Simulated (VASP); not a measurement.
# A VASP study of FeP (r2SCAN): structure first, properties next, part 6 of 7

Wanted: the relaxed cell of FeP and its properties. The start is a cell from a database of measured crystal structures.

VASP 6.6.1; r2SCAN, spin-polarised from a ferromagnetic start; plane waves and PAW (Fe, P).

Still holding for the runs below: The magnetic state follows from one typed start and may not be the lowest. Experiment finds antiferromagnetic order in this phase (below 120 K, arxiv:2003.10968), so this ferromagnetic run describes another state. The k-mesh is coarse for a metal.

So far, moment of the cell, from the last line of the log (μB): step 2 (full relaxation (r2SCAN)) 1.94; step 6 (total and projected DOS (r2SCAN)) 1.96; step 7 (field gradients at the nuclei (r2SCAN)) 1.94; step 8 (volume scan with r2SCAN) 1.93.

## (9) Volume scan with r2SCAN (run 2)

INCAR

```
SYSTEM = FeP
PREC = Accurate
ENCUT = 400
EDIFF = 1E-06
NELM = 100
ISMEAR = 0
SIGMA = 0.05
LREAL = .FALSE.
ALGO = Normal
METAGGA = R2SCAN
LASPH = .TRUE.
NBANDS = 40
ISPIN = 2
MAGMOM = 0.545 0.545 0.545 0.545 -0.023 -0.023 -0.023 -0.023
LMAXMIX = 4
LORBIT = 11
LWAVE = .FALSE.
LCHARG = .FALSE.
KPAR = 4
ISIF = 2
```

POSCAR

```
FeP
1.0
    5.0639416658      0.0000000000      0.0000000000
    0.0000000000      2.9979026677      0.0000000000
    0.0000000000      0.0000000000      5.6328650951
Fe P
4 4
Direct
    0.0011990440      0.7500000000      0.2014574604
    0.9988009560      0.2500000000      0.7985425396
    0.4988009560      0.2500000000      0.7014574604
    0.5011990440      0.7500000000      0.2985425396
    0.8096038199      0.7500000000      0.5674199186
    0.1903961801      0.2500000000      0.4325800814
    0.6903961801      0.2500000000      0.0674199186
    0.3096038199      0.7500000000      0.9325800814
```

KPOINTS

```
Automatic mesh
0
Gamma
4 6 4
0 0 0
```

The projector-augmented-wave data sets are Fe and P (PBE family, release 64).

Started as:

```console
$ mpirun -np 4 vasp_std
```

What it wrote:

```text
[... set-up lines as in an earlier step ...]
 entering main loop
       N       E                     dE             d eps       ncg     rms          rms(c)
DAV:   1     0.347583179578E+03    0.34758E+03   -0.18390E+04  5760   0.124E+03
DAV:   2    -0.730474547721E+02   -0.42063E+03   -0.39539E+03  5760   0.335E+02
DAV:   3    -0.109627125541E+03   -0.36580E+02   -0.34340E+02  6728   0.115E+02
DAV:   4    -0.111420697137E+03   -0.17936E+01   -0.17791E+01  7736   0.246E+01
DAV:   5    -0.111470277137E+03   -0.49580E-01   -0.49559E-01  7696   0.381E+00    0.407E+01
DAV:   6    -0.107931242782E+03    0.35390E+01   -0.10975E+02  7440   0.137E+02    0.295E+01
DAV:   7    -0.961318801094E+02    0.11799E+02   -0.43245E+01  6608   0.994E+01    0.119E+01
DAV:   8    -0.967760080191E+02   -0.64413E+00   -0.54084E+00  7104   0.111E+01    0.550E+00
DAV:   9    -0.965593327599E+02    0.21668E+00   -0.50379E-01  8312   0.920E+00    0.155E+00
DAV:  10    -0.965621740764E+02   -0.28413E-02   -0.78666E-02  8976   0.184E+00    0.748E-01
DAV:  11    -0.965646950854E+02   -0.25210E-02   -0.42123E-03  8008   0.631E-01    0.303E-01
DAV:  12    -0.965650528699E+02   -0.35778E-03   -0.14419E-03  7296   0.392E-01    0.124E-01
DAV:  13    -0.965650618533E+02   -0.89834E-05   -0.26667E-04  8824   0.141E-01    0.830E-02
DAV:  14    -0.965650756785E+02   -0.13825E-04   -0.49485E-05  8816   0.538E-02    0.548E-02
DAV:  15    -0.965650675953E+02    0.80833E-05   -0.34247E-05  7272   0.783E-02    0.149E-02
DAV:  16    -0.965650687285E+02   -0.11332E-05   -0.76497E-06  7864   0.223E-02    0.454E-03
DAV:  17    -0.965650691476E+02   -0.41919E-06   -0.78777E-07  3536   0.897E-03
   1 F= -.96565069E+02 E0= -.96564453E+02  d E =-.123318E-02  mag=     1.9374
```

The job ended after 67 s (4 MPI ranks of Intel Xeon 6975P-C (Granite Rapids), shared host; peak memory 1 GiB; 3.9 min of CPU time).

OUTCAR, selected parts (step 9):

```text
   ENCUT  =  400.0 eV  29.40 Ry    5.42 a.u.   8.26  4.89  9.19*2*pi/ulx,y,z

   NELECT =      52.0000    total number of electrons

 E-fermi :  10.3944

 spin component 1
 k-point     1 :       0.0000    0.0000    0.0000
  band No.  band energies     occupation
    ...
     23       9.2049      1.00000
     24       9.2420      1.00000
     25       9.3033      1.00000
     26       9.6266      1.00000
     27       9.6453      1.00000
     28      10.5373      0.00003
     29      11.8432      0.00000
     30      12.2026      0.00000
     31      13.7308      0.00000
     32      13.8560      0.00000
    ...

 k-point     2 :       0.2500    0.0000    0.0000
  band No.  band energies     occupation
    ...
     22       8.8845      1.00000
     23       8.9967      1.00000
     24       9.2961      1.00000
     25       9.5467      1.00000
     26       9.5952      1.00000
     27      10.5064      0.00077
     28      10.6694      0.00000
     29      12.4551      0.00000
     30      12.5930      0.00000
     31      12.7674      0.00000
    ...

  Total        5.9330050      4.8685144      6.1727098      0.0000000      0.0000000      0.0000000
  in kB      111.1603029     91.2160925    115.6513924      0.0000000      0.0000000      0.0000000
  external PRESSURE =     106.0092626 kB  Pullay stress =       0.0000000 kB

 POSITION                                       TOTAL-FORCE (eV/Angst)
 -----------------------------------------------------------------------------------
      0.00607      2.24843      1.13478        -0.095070     -0.000000     -0.144004
      5.05787      0.74948      4.49808         0.095070     -0.000000      0.144004
      2.52590      0.74948      3.95122         0.095070      0.000000     -0.144004
      2.53804      2.24843      1.68165        -0.095070      0.000000      0.144004
      4.09979      2.24843      3.19620         0.110331      0.000000     -0.035614
      0.96416      0.74948      2.43667        -0.110331      0.000000      0.035614
      3.49613      0.74948      0.37977        -0.110331      0.000000     -0.035614
      1.56782      2.24843      5.25310         0.110331      0.000000      0.035614
 -----------------------------------------------------------------------------------
    total drift:                                0.000000     -0.000000      0.000000

  FREE ENERGIE OF THE ION-ELECTRON SYSTEM (eV)
  ---------------------------------------------------
  free  energy   TOTEN  =       -96.5650691476 eV

  energy  without entropy=      -96.5638359663  energy(sigma->0) =      -96.56445256

 magnetization (x)
# of ion       s       p       d       tot
------------------------------------------
    1        0.007  -0.000   0.531   0.537
    2        0.007  -0.000   0.531   0.537
    3        0.007  -0.000   0.531   0.537
    4        0.007  -0.000   0.531   0.537
    5       -0.002  -0.018   0.000  -0.020
    6       -0.002  -0.018   0.000  -0.020
    7       -0.002  -0.018   0.000  -0.020
    8       -0.002  -0.018   0.000  -0.020
--------------------------------------------------
tot          0.017  -0.072   2.124   2.069

[... 5 parts as in an earlier step ...]

[... 16 further parts left out ...]
```

This step gave:

| Property | Result |
| --- | --- |
| free energy (TOTEN) | -96.5651 eV |
| energy at zero smearing | -96.5645 eV |
| Fermi energy | 10.39 eV |
| pressure | 10.60 GPa |
| moment of the cell, from the last line of the log | 1.937 μB |

Force by atom:

```csv
atom,x (eV/Å),y (eV/Å),z (eV/Å),size
Fe1,-0.095,0.000,-0.144,0.173
Fe2,0.095,0.000,0.144,0.173
Fe3,0.095,0.000,-0.144,0.173
Fe4,-0.095,0.000,0.144,0.173
P5,0.110,0.000,-0.036,0.116
P6,-0.110,0.000,0.036,0.116
P7,-0.110,0.000,-0.036,0.116
P8,0.110,0.000,0.036,0.116
```

The pressure falls from 16.89 to 10.60 GPa.

The run ends at a pressure of 10.60 GPa, with forces up to 0.17 eV/Å.

## (10) Volume scan with r2SCAN (run 3)

INCAR is that of step 9.

Changes to POSCAR since step 9:

```diff
@@ -2,5 +2,5 @@
 1.0
-    5.0639416658      0.0000000000      0.0000000000
-    0.0000000000      2.9979026677      0.0000000000
-    0.0000000000      0.0000000000      5.6328650951
+    5.0988665051      0.0000000000      0.0000000000
+    0.0000000000      3.0185785118      0.0000000000
+    0.0000000000      0.0000000000      5.6717136682
 Fe P
```

KPOINTS is that of step 9.

Started as:

```console
$ mpirun -np 4 vasp_std
```

What it wrote:

```text
[... set-up lines as in an earlier step ...]
 entering main loop
       N       E                     dE             d eps       ncg     rms          rms(c)
DAV:   1     0.343651309160E+03    0.34365E+03   -0.18460E+04  5760   0.124E+03
DAV:   2    -0.740276875251E+02   -0.41768E+03   -0.39280E+03  5760   0.333E+02
DAV:   3    -0.109876537673E+03   -0.35849E+02   -0.33591E+02  6880   0.113E+02
DAV:   4    -0.111629496904E+03   -0.17530E+01   -0.17394E+01  7736   0.241E+01
[...]
DAV:  15    -0.966547594173E+02    0.11729E-04   -0.32832E-05  7344   0.772E-02    0.223E-02
DAV:  16    -0.966547584246E+02    0.99273E-06   -0.12713E-05  8992   0.328E-02    0.578E-03
DAV:  17    -0.966547593040E+02   -0.87946E-06   -0.11926E-06  3640   0.851E-03
   1 F= -.96654759E+02 E0= -.96654145E+02  d E =-.122823E-02  mag=     1.9377
```

Run time: 67 s. Hardware: 4 MPI ranks; peak memory 1.1 GiB; 3.9 min of CPU time.

OUTCAR, selected parts (step 10):

```text
  Total        2.8347643      2.3331813      2.9561533     -0.0000000      0.0000000      0.0000000
  in kB       52.0279979     42.8221681     54.2559189     -0.0000000      0.0000000      0.0000000
  external PRESSURE =      49.7020283 kB  Pullay stress =       0.0000000 kB

 POSITION                                       TOTAL-FORCE (eV/Angst)
 -----------------------------------------------------------------------------------
      0.00611      2.26393      1.14261        -0.043610     -0.000000     -0.070973
      5.09275      0.75464      4.52910         0.043610     -0.000000      0.070973
      2.54332      0.75464      3.97847         0.043610      0.000000     -0.070973
      2.55555      2.26393      1.69325        -0.043610     -0.000000      0.070973
      4.12806      2.26393      3.21824         0.055049     -0.000000     -0.017326
      0.97080      0.75464      2.45347        -0.055049     -0.000000      0.017326
      3.52024      0.75464      0.38239        -0.055049     -0.000000     -0.017326
      1.57863      2.26393      5.28933         0.055049     -0.000000      0.017326
 -----------------------------------------------------------------------------------
    total drift:                                0.000000     -0.000000     -0.000000

  FREE ENERGIE OF THE ION-ELECTRON SYSTEM (eV)
  ---------------------------------------------------
  free  energy   TOTEN  =       -96.6547593040 eV

  energy  without entropy=      -96.6535310758  energy(sigma->0) =      -96.65414519

 magnetization (x)
# of ion       s       p       d       tot
------------------------------------------
    1        0.006  -0.001   0.535   0.541
    2        0.006  -0.001   0.535   0.541
    3        0.006  -0.001   0.535   0.541
    4        0.006  -0.001   0.535   0.541
    5       -0.002  -0.019   0.000  -0.021
    6       -0.002  -0.019   0.000  -0.021
    7       -0.002  -0.019   0.000  -0.021
    8       -0.002  -0.019   0.000  -0.021
--------------------------------------------------
tot          0.016  -0.079   2.140   2.077

[... 1 part as in an earlier step ...]

[... 2 further parts left out ...]
[key lines of the parts left out:]
E-fermi :  10.0769
```

The pressure falls from 10.60 to 4.97 GPa.

The run ends at a pressure of 4.97 GPa, with forces up to 0.083 eV/Å.

## (11) Volume scan with r2SCAN (run 4)

INCAR is that of step 10.

Changes to POSCAR since step 10:

```diff
@@ -2,5 +2,5 @@
 1.0
-    5.0988665051      0.0000000000      0.0000000000
-    0.0000000000      3.0185785118      0.0000000000
-    0.0000000000      0.0000000000      5.6717136682
+    5.1333193509      0.0000000000      0.0000000000
+    0.0000000000      3.0389749313      0.0000000000
+    0.0000000000      0.0000000000      5.7100372204
 Fe P
```

KPOINTS is that of step 10.

Started as:

```console
$ mpirun -np 4 vasp_std
```

What it wrote:

```text
[... set-up lines as in an earlier step ...]
 entering main loop
       N       E                     dE             d eps       ncg     rms          rms(c)
[... 15 cycles as in an earlier step ...]
DAV:  16    -0.966852517521E+02    0.28476E-05   -0.78455E-06  8000   0.302E-02    0.976E-03
DAV:  17    -0.966852529608E+02   -0.12086E-05   -0.25858E-06  3952   0.113E-02    0.202E-03
DAV:  18    -0.966852533654E+02   -0.40459E-06   -0.92712E-07  3496   0.688E-03
   1 F= -.96685253E+02 E0= -.96684577E+02  d E =-.135309E-02  mag=     1.9407
```

Run time: 70 s. Hardware: 4 MPI ranks; peak memory 1.1 GiB.

From OUTCAR (step 11):

```text
  Total       -0.0405560     -0.0202165     -0.0359380      0.0000000      0.0000000      0.0000000
  in kB       -0.7294595     -0.3636234     -0.6463983      0.0000000      0.0000000      0.0000000
  external PRESSURE =      -0.5798271 kB  Pullay stress =       0.0000000 kB

 POSITION                                       TOTAL-FORCE (eV/Angst)
 -----------------------------------------------------------------------------------
      0.00616      2.27923      1.15033         0.003662     -0.000000     -0.004159
      5.12716      0.75974      4.55971        -0.003662      0.000000      0.004159
      2.56050      0.75974      4.00535        -0.003662      0.000000     -0.004159
      2.57281      2.27923      1.70469         0.003662     -0.000000      0.004159
      4.15595      2.27923      3.23999         0.003344     -0.000000      0.000589
      0.97736      0.75974      2.47005        -0.003344     -0.000000     -0.000589
      3.54402      0.75974      0.38497        -0.003344     -0.000000      0.000589
      1.58930      2.27923      5.32507         0.003344     -0.000000     -0.000589
 -----------------------------------------------------------------------------------
    total drift:                                0.000000     -0.000000     -0.000000

  FREE ENERGIE OF THE ION-ELECTRON SYSTEM (eV)
  ---------------------------------------------------
  free  energy   TOTEN  =       -96.6852533654 eV

  energy  without entropy=      -96.6839002752  energy(sigma->0) =      -96.68457682

[... 3 parts as in an earlier step ...]

[... 1 further part left out ...]
[key lines of the parts left out:]
E-fermi :   9.7724
```

The pressure falls from 4.97 to -0.06 GPa, so it vanishes between these two volumes.

## (12) Volume scan with r2SCAN (run 5)

INCAR is that of step 11.

Changes to POSCAR since step 11:

```diff
@@ -2,5 +2,5 @@
 1.0
-    5.1333193509      0.0000000000      0.0000000000
-    0.0000000000      3.0389749313      0.0000000000
-    0.0000000000      0.0000000000      5.7100372204
+    5.1673158340      0.0000000000      0.0000000000
+    0.0000000000      3.0591011796      0.0000000000
+    0.0000000000      0.0000000000      5.7478531385
 Fe P
```

KPOINTS is that of step 11.

Started as:

```console
$ mpirun -np 4 vasp_std
```

What it wrote:

```text
[... set-up lines as in an earlier step ...]
 entering main loop
       N       E                     dE             d eps       ncg     rms          rms(c)
DAV:   1     0.339276698154E+03    0.33928E+03   -0.18350E+04  5760   0.122E+03
DAV:   2    -0.744902329549E+02   -0.41377E+03   -0.38933E+03  5760   0.330E+02
DAV:   3    -0.110060928444E+03   -0.35571E+02   -0.33228E+02  6840   0.112E+02
DAV:   4    -0.111876835199E+03   -0.18159E+01   -0.18017E+01  7784   0.243E+01
[...]
DAV:  16    -0.966630766464E+02    0.17093E-05   -0.74458E-06  7936   0.281E-02    0.843E-03
DAV:  17    -0.966630776934E+02   -0.10469E-05   -0.20961E-06  3904   0.935E-03    0.282E-03
DAV:  18    -0.966630782179E+02   -0.52456E-06   -0.57712E-07  3496   0.488E-03
   1 F= -.96663078E+02 E0= -.96662180E+02  d E =-.179626E-02  mag=     1.9572
```

Run time: 69 s. Hardware: 4 MPI ranks; peak memory 1.1 GiB.

From OUTCAR (step 12):

```text
  Total       -2.6942881     -2.1544713     -2.8048675      0.0000000      0.0000000      0.0000000
  in kB      -47.5105550    -37.9915292    -49.4604916      0.0000000      0.0000000      0.0000000
  external PRESSURE =     -44.9875253 kB  Pullay stress =       0.0000000 kB

 POSITION                                       TOTAL-FORCE (eV/Angst)
 -----------------------------------------------------------------------------------
      0.00620      2.29433      1.15795         0.047505     -0.000000      0.054860
      5.16112      0.76478      4.58991        -0.047505      0.000000     -0.054860
      2.57746      0.76478      4.03187        -0.047505      0.000000      0.054860
      2.58985      2.29433      1.71598         0.047505     -0.000000     -0.054860
      4.18348      2.29433      3.26145        -0.045249     -0.000000      0.020003
      0.98384      0.76478      2.48641         0.045249     -0.000000     -0.020003
      3.56750      0.76478      0.38752         0.045249     -0.000000      0.020003
      1.59982      2.29433      5.36033        -0.045249     -0.000000     -0.020003
 -----------------------------------------------------------------------------------
    total drift:                                0.000000     -0.000000      0.000000

  FREE ENERGIE OF THE ION-ELECTRON SYSTEM (eV)
  ---------------------------------------------------
  free  energy   TOTEN  =       -96.6630782179 eV

  energy  without entropy=      -96.6612819611  energy(sigma->0) =      -96.66218009

 magnetization (x)
# of ion       s       p       d       tot
------------------------------------------
    1        0.006  -0.001   0.548   0.552
    2        0.006  -0.001   0.548   0.552
    3        0.006  -0.001   0.548   0.552
    4        0.006  -0.001   0.548   0.552
    5       -0.003  -0.022   0.000  -0.025
    6       -0.003  -0.022   0.000  -0.025
    7       -0.003  -0.022   0.000  -0.025
    8       -0.003  -0.022   0.000  -0.025
--------------------------------------------------
tot          0.013  -0.094   2.191   2.110

[... 1 part as in an earlier step ...]

[... 2 further parts left out ...]
[key lines of the parts left out:]
E-fermi :   9.4841
```

The pressure falls from -0.06 to -4.50 GPa.

The run ends at a pressure of -4.50 GPa, with forces up to 0.073 eV/Å.

## (13) Volume scan with r2SCAN (run 6)

INCAR is that of step 12.

Changes to POSCAR since step 12:

```diff
@@ -2,5 +2,5 @@
 1.0
-    5.1673158340      0.0000000000      0.0000000000
-    0.0000000000      3.0591011796      0.0000000000
-    0.0000000000      0.0000000000      5.7478531385
+    5.2008707732      0.0000000000      0.0000000000
+    0.0000000000      3.0789660296      0.0000000000
+    0.0000000000      0.0000000000      5.7851779060
 Fe P
```

KPOINTS is that of step 12.

Started as:

```console
$ mpirun -np 4 vasp_std
```

What it wrote:

```text
[... set-up lines as in an earlier step ...]
 entering main loop
       N       E                     dE             d eps       ncg     rms          rms(c)
DAV:   1     0.337655888669E+03    0.33766E+03   -0.18404E+04  5760   0.122E+03
DAV:   2    -0.744854598514E+02   -0.41214E+03   -0.38857E+03  5760   0.329E+02
DAV:   3    -0.110089914612E+03   -0.35604E+02   -0.33239E+02  6832   0.111E+02
DAV:   4    -0.111912519003E+03   -0.18226E+01   -0.18058E+01  7712   0.243E+01
[...]
DAV:  15    -0.965939525052E+02   -0.15888E-05   -0.31514E-05  7072   0.613E-02    0.230E-02
DAV:  16    -0.965939510773E+02    0.14280E-05   -0.85570E-06  8368   0.289E-02    0.788E-03
DAV:  17    -0.965939520050E+02   -0.92769E-06   -0.15979E-06  3768   0.881E-03
   1 F= -.96593952E+02 E0= -.96592819E+02  d E =-.226508E-02  mag=     1.9938
```

The job ended after 66 s (4 MPI ranks; peak memory 1.1 GiB; 3.9 min of CPU time).

OUTCAR, selected parts (step 13):

```text
  Total       -5.1727528     -4.1010889     -5.3941190      0.0000000      0.0000000      0.0000000
  in kB      -89.4611817    -70.9270804    -93.2896420      0.0000000      0.0000000      0.0000000
  external PRESSURE =     -84.5593014 kB  Pullay stress =       0.0000000 kB

 POSITION                                       TOTAL-FORCE (eV/Angst)
 -----------------------------------------------------------------------------------
      0.00624      2.30922      1.16547         0.087103      0.000000      0.106271
      5.19463      0.76974      4.61971        -0.087103     -0.000000     -0.106271
      2.59420      0.76974      4.05806        -0.087103      0.000000      0.106271
      2.60667      2.30922      1.72712         0.087103      0.000000     -0.106271
      4.21064      2.30922      3.28263        -0.090840      0.000000      0.041683
      0.99023      0.76974      2.50255         0.090840      0.000000     -0.041683
      3.59066      0.76974      0.39004         0.090840      0.000000      0.041683
      1.61021      2.30922      5.39514        -0.090840      0.000000     -0.041683
 -----------------------------------------------------------------------------------
    total drift:                                0.000000     -0.000000     -0.000000

  FREE ENERGIE OF THE ION-ELECTRON SYSTEM (eV)
  ---------------------------------------------------
  free  energy   TOTEN  =       -96.5939520050 eV

  energy  without entropy=      -96.5916869298  energy(sigma->0) =      -96.59281947

 magnetization (x)
# of ion       s       p       d       tot
------------------------------------------
    1        0.006  -0.002   0.561   0.566
    2        0.006  -0.002   0.561   0.566
    3        0.006  -0.002   0.561   0.566
    4        0.006  -0.002   0.561   0.566
    5       -0.003  -0.024   0.000  -0.027
    6       -0.003  -0.024   0.000  -0.027
    7       -0.003  -0.024   0.000  -0.027
    8       -0.003  -0.024   0.000  -0.027
--------------------------------------------------
tot          0.012  -0.101   2.244   2.155

[... 1 part as in an earlier step ...]

[... 2 further parts left out ...]
[key lines of the parts left out:]
E-fermi :   9.2153
```

The pressure falls from -4.50 to -8.46 GPa.

The run ends at a pressure of -8.46 GPa, with forces up to 0.14 eV/Å.

(Continued in part 7 of 7.)

[Lines on the potential files, build, host, timing and source positions are cut from VASP's logs without a mark.]

[Logs are printed without paths, hosts, clocks, repeated set-up lines and the standing remarks that a program may print on its own settings, such as how far it seeks lower states.]

[Hosts, paths, dates, database ids (printed as entryN), source tags and the programs' standing remarks are cut or masked in the printed files.]

[A measured line is paired with the nearest computed mode of its activity, which favours agreement.]

[In band tables of VASP the shares of atoms and orbitals are scaled to a sum of 1 inside the atoms' spheres.]
